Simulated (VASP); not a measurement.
# YbCu2Si2 (I4/mmm) in VASP: single point with LDA

Aim: the single point of YbCu2Si2 with LDA.

All numbers are computed with VASP 6.6.1; they aren't measurements. Logs are shortened: lines on timing, memory, paths and dates and some standing lists are left out, and cuts for length are marked.

## Step 1: The cell of the first run

The structure is tetragonal, space group I4/mmm (No. 139). The conventional cell has a = 3.878 Å, b = 3.878 Å, c = 9.759 Å, α = 90.00°, β = 90.00°, γ = 90.00°. Within 3.9 Å of Yb (site symmetry 4/mmm) lie 10 Si at 2.97 to 3.73 Å and 8 Cu at 3.12 Å and 4 Yb at 3.88 Å. Si (site symmetry 4mm) has 1 Si at 2.30 Å and 4 Cu at 2.33 Å and 4 Yb at 2.97 Å within 3.0 Å. Cu (site symmetry -4m2) has 4 Si at 2.33 Å and 4 Cu at 2.74 Å and 4 Yb at 3.12 Å within 3.2 Å.

## Step 2: Single point, LDA

POSCAR reads:

```
YbCu2Si2
1.0
   -1.9387765487      1.9387765487      4.8792730517
    1.9387765487     -1.9387765487      4.8792730517
    1.9387765487      1.9387765487     -4.8792730517
Yb Si Cu
1 2 2
Direct
    0.0000000000      0.0000000000      0.0000000000
    0.6179872073      0.6179872073      0.0000000000
    0.3820127927      0.3820127927      0.0000000000
    0.7500000000      0.2500000000      0.5000000000
    0.2500000000      0.7500000000      0.5000000000
```

INCAR.step1 reads:

```
SYSTEM = YbCu2Si2
PREC = Accurate
ENCUT = 520
EDIFF = 1E-6
ISMEAR = 0
SIGMA = 0.1
LREAL = .FALSE.
LASPH = .TRUE.
NELM = 200
ALGO = Normal
ISIF = 2
LWAVE = .FALSE.
LCHARG = .TRUE.
LMAXMIX = 6
GGA = CA
NBANDS = 35
GGA_COMPAT = .FALSE.
NEDOS = 2001
LORBIT = 11
```

KPOINTS.step1 reads:

```
regular mesh
0
G
  14 14 14
  0 0 0
```

INCAR.step2 reads:

```
SYSTEM = YbCu2Si2
PREC = Accurate
ENCUT = 520
EDIFF = 1E-6
ISMEAR = -5
SIGMA = 0.1
LREAL = .FALSE.
LASPH = .TRUE.
NELM = 200
ALGO = Normal
ISIF = 2
LWAVE = .FALSE.
LCHARG = .FALSE.
LMAXMIX = 6
GGA = CA
LORBIT = 11
NEDOS = 1001
ICHARG = 11
GGA_COMPAT = .FALSE.
```

KPOINTS.step2 reads:

```
regular mesh
0
G
  21 21 21
  0 0 0
```

Potentials or basis: VASP PAW PBE potentials, release 64 (Yb, Si, Cu).

Started as:

```console
cat potpaw_PBE.64/Yb/POTCAR potpaw_PBE.64/Si/POTCAR potpaw_PBE.64/Cu/POTCAR > POTCAR
cp INCAR.step1 INCAR
cp KPOINTS.step1 KPOINTS
mpirun -np 1 vasp_std > vasp.out
cp INCAR.step2 INCAR
cp KPOINTS.step2 KPOINTS
mpirun -np 1 vasp_std > vasp.out
```

OUTCAR:

```text
SYSTEM = YbCu2Si2
   PREC = Accurate
   ENCUT = 520
   EDIFF = 1E-6
   ISMEAR = -5
   LREAL = .FALSE.
   LASPH = .TRUE.
   NELM = 200
   ISIF = 2
   GGA = CA
   LORBIT = 11
   ICHARG = 11

 ion  position               nearest neighbor table
   1  0.000  0.000  0.000-   3 2.97   2 2.97   2 2.97   2 2.97   2 2.97   3 2.97   3 2.97   3 2.97
                             5 3.12   4 3.12   5 3.12   4 3.12   4 3.12   4 3.12   5 3.12   5 3.12
   2  0.618  0.618  0.000-   3 2.30   4 2.33   5 2.33   4 2.33   5 2.33   1 2.97   1 2.97   1 2.97
                             1 2.97
   3  0.382  0.382  0.000-   2 2.30   5 2.33   4 2.33   4 2.33   5 2.33   1 2.97   1 2.97   1 2.97
                             1 2.97
   4  0.750  0.250  0.500-   3 2.33   2 2.33   3 2.33   2 2.33   5 2.74   5 2.74   5 2.74   5 2.74
                             1 3.12   1 3.12   1 3.12   1 3.12
   5  0.250  0.750  0.500-   3 2.33   2 2.33   3 2.33   2 2.33   4 2.74   4 2.74   4 2.74   4 2.74
                             1 3.12   1 3.12   1 3.12   1 3.12

  LATTYP: Found a body centered tetragonal cell.
 ALAT       =     3.8775530974
 C/A-ratio  =     2.5166763313

  Lattice vectors:

 A1 = (  -1.9387765487,   1.9387765487,   4.8792730517)
 A2 = (   1.9387765487,  -1.9387765487,   4.8792730517)
 A3 = (   1.9387765487,   1.9387765487,  -4.8792730517)

Analysis of symmetry for initial positions (statically):
=====================================================================
 Subroutine PRICEL returns:
 Original cell was already a primitive cell.

 Routine SETGRP: Setting up the symmetry group for a
 body centered tetragonal supercell.

 Subroutine GETGRP returns: Found 16 space group operations
 (whereof 16 operations were pure point group operations)
 out of a pool of 16 trial point group operations.

The static configuration has the point symmetry D_4h.

Analysis of symmetry for dynamics (positions and initial velocities):
=====================================================================
 Subroutine PRICEL returns:
 Original cell was already a primitive cell.

 Routine SETGRP: Setting up the symmetry group for a
 body centered tetragonal supercell.

 Subroutine GETGRP returns: Found 16 space group operations
 (whereof 16 operations were pure point group operations)
 out of a pool of 16 trial point group operations.

The dynamic configuration has the point symmetry D_4h.

[... 116 lines left out ...]
   PSTRESS=    0.0 pullay stress
   NELECT =      54.0000    total number of electrons
   NUPDOWN=      -1.0000    fix difference up-down
   EMIN   =  10.00;   EMAX   =-10.00  energy-range for DOS
   EFERMI =   0.00;   METHOD = LEGACY
   ISMEAR =    -5;   SIGMA  =   0.10  broadening in eV -4-tet -1-fermi 0-gaus
   EFERMI_NEDOS =   21; number of points for ismear=-14 and -15
   IALGO  =     38    algorithm
   IMIX   =      4    mixing-type and parameters
     AMIX     =   0.40;   BMIX     =  1.00
     AMIX_MAG =   1.60;   BMIX_MAG =  1.00
  volume/ion in A,a.u.               =      14.67        99.01
  Fermi-wavevector in a.u.,A,eV,Ry     =   1.478141  2.793282 29.727382  2.184901
  Thomas-Fermi vector in A             =   2.592459
   LORBIT       =     11    0 simple, 1 ext, 2 COOP (PROOUT), +10 PAW based schemes
   GGA     = CA    functional components
   LHFCALC =     F    Hartree Fock is set to
   AEXX    =    0.0000 exact exchange contribution
   IVDW    =     0    specifies the selected vdW correction
   LEPSILON=     F    determine dielectric tensor
   LRPA    =     F    only Hartree local field effects (RPA)
 non-spin polarized calculation
 Fermi weights with tetrahedron method with Bloechl corrections
  energy-cutoff  :      520.00
  volume of cell :       73.36
 maximum number of plane-waves:      2001
 NGX is ok and might be reduce to    42

 number of electron      54.0000009 magnetization

 Free energy of the ion-electron system (eV)
  ---------------------------------------------------
  ext. energy  EPLUGINS =         0.00000000
  ---------------------------------------------------
  free energy    TOTEN  =       -28.31040310 eV

  energy without entropy =      -28.31040310  energy(sigma->0) =      -28.31040310

 E-fermi :   6.9054     XC(G=0): -12.1618

 val. band max:        6.9272319660   @ k =  -0.3333   0.3333   0.3333
 cond. band min:       6.8710793229   @ k =  -0.2857  -0.2857   0.2857
 fundamental gap:     -0.0561526430
 Fermi energy:         6.9053625700

 k-point     1 :       0.0000    0.0000    0.0000
  band No.  band energies     occupation
      1     -43.9291      2.00000
      2     -16.4417      2.00000
      3     -16.3844      2.00000
      4     -16.3844      2.00000
      5      -4.5487      2.00000
      6      -0.1410      2.00000
[... 829 lines left out ...]
     31      10.7173      0.00000
     32      11.4859      0.00000

 [... further k-points ...]

------------------------ aborting loop because EDIFF is reached ----------------------------------------

  FORCE on cell =-STRESS in cart. coord.  units (eV):
  Direction    XX          YY          ZZ          XY          YZ          ZX
  --------------------------------------------------------------------------------------
  -------------------------------------------------------------------------------------
  Total       -1.8090857     -1.8090857     -1.9004622      0.0000000      0.0000000      0.0000000
  in kB      -39.5092791    -39.5092791    -41.5048828      0.0000000      0.0000000      0.0000000
  external PRESSURE =     -40.1744803 kB  Pullay stress =       0.0000000 kB

 VOLUME and BASIS-vectors are now :
 -----------------------------------------------------------------------------
  energy-cutoff  :      520.00
  volume of cell :       73.36
      direct lattice vectors                 reciprocal lattice vectors
    -1.938776549  1.938776549  4.879273052     0.000000000  0.257894599  0.102474281
     1.938776549 -1.938776549  4.879273052     0.257894599  0.000000000  0.102474281
     1.938776549  1.938776549 -4.879273052     0.257894599  0.257894599  0.000000000

 POSITION                                       TOTAL-FORCE (eV/Angst)
 -----------------------------------------------------------------------------------
      0.00000      0.00000      0.00000        -0.000000     -0.000000     -0.000000
      0.00000      0.00000      6.03066         0.000000      0.000000     -0.043847
      0.00000      0.00000      3.72789         0.000000      0.000000      0.043847
      0.00000      1.93878      2.43964        -0.000000     -0.000000     -0.000000
      1.93878      0.00000      2.43964        -0.000000     -0.000000     -0.000000
 -----------------------------------------------------------------------------------
    total drift:                               -0.000000     -0.000000      0.000000

  FREE ENERGIE OF THE ION-ELECTRON SYSTEM (eV)
  ---------------------------------------------------
  free  energy   TOTEN  =       -28.3104031033 eV

  energy  without entropy=      -28.3104031033  energy(sigma->0) =      -28.31040310

 total charge

# of ion       s       p       d       f       tot
--------------------------------------------------
    1        2.125   6.027   0.523  13.499  22.174
    2        0.748   0.956   0.000   0.000   1.704
    3        0.748   0.956   0.000   0.000   1.704
    4        0.499   0.548   9.148   0.000  10.195
    5        0.499   0.548   9.148   0.000  10.195
--------------------------------------------------
tot          4.619   9.035  18.820  13.499  45.973
```

OUTCAR.step1:

```text
SYSTEM = YbCu2Si2
   PREC = Accurate
   ENCUT = 520
   EDIFF = 1E-6
   ISMEAR = 0
   LREAL = .FALSE.
[... 1160 lines left out ...]
  ---------------------------------------------------
  free  energy   TOTEN  =       -28.3168050213 eV

  energy  without entropy=      -28.3037345577  energy(sigma->0) =      -28.31026979

 total charge

# of ion       s       p       d       f       tot
--------------------------------------------------
    1        2.125   6.027   0.524  13.489  22.166
    2        0.748   0.957   0.000   0.000   1.705
    3        0.748   0.957   0.000   0.000   1.705
    4        0.499   0.548   9.149   0.000  10.196
    5        0.499   0.548   9.149   0.000  10.196
--------------------------------------------------
tot          4.620   9.037  18.823  13.489  45.968
```

OSZICAR.step1:

```text
N       E                     dE             d eps       ncg     rms          rms(c)
DAV:   1     0.395929949540E+03    0.39593E+03   -0.20673E+04 23929   0.897E+03
DAV:   2     0.485223036443E+02   -0.34741E+03   -0.33045E+03 20508   0.786E+02
DAV:   3    -0.249878463216E+02   -0.73510E+02   -0.70651E+02 21689   0.235E+02
DAV:   4    -0.332900025128E+02   -0.83022E+01   -0.81318E+01 29652   0.821E+01
[... 41 lines left out ...]
DAV:  46    -0.283168204549E+02    0.67519E-04   -0.11342E-04 31037   0.308E-01    0.105E+00
DAV:  47    -0.283168149957E+02    0.54592E-05   -0.60370E-05 28612   0.298E-01    0.628E-01
DAV:  48    -0.283168115320E+02    0.34636E-05   -0.38137E-05 33308   0.637E-02    0.273E-01
DAV:  49    -0.283168053809E+02    0.61512E-05   -0.53094E-06 17335   0.116E-01    0.961E-02
DAV:  50    -0.283168050213E+02    0.35960E-06   -0.17829E-06 11446   0.455E-02
   1 F= -.28316805E+02 E0= -.28310270E+02  d E =-.130705E-01
```

It took 2.8 h on 1 thread of Intel Xeon 8259CL, shared host; peak memory 1.7 GiB.

Results:

- Valence electrons inside the program's atomic spheres: Yb 22.17; Si 1.70; Cu 10.20

Caveat: the PAW data sets were made with another functional, which shifts forces and pressure a little; spin-orbit coupling is left out, which moves the levels of the heavy elements. Spin polarisation is off, so any magnetic state and its effect on volume and gap are missing.
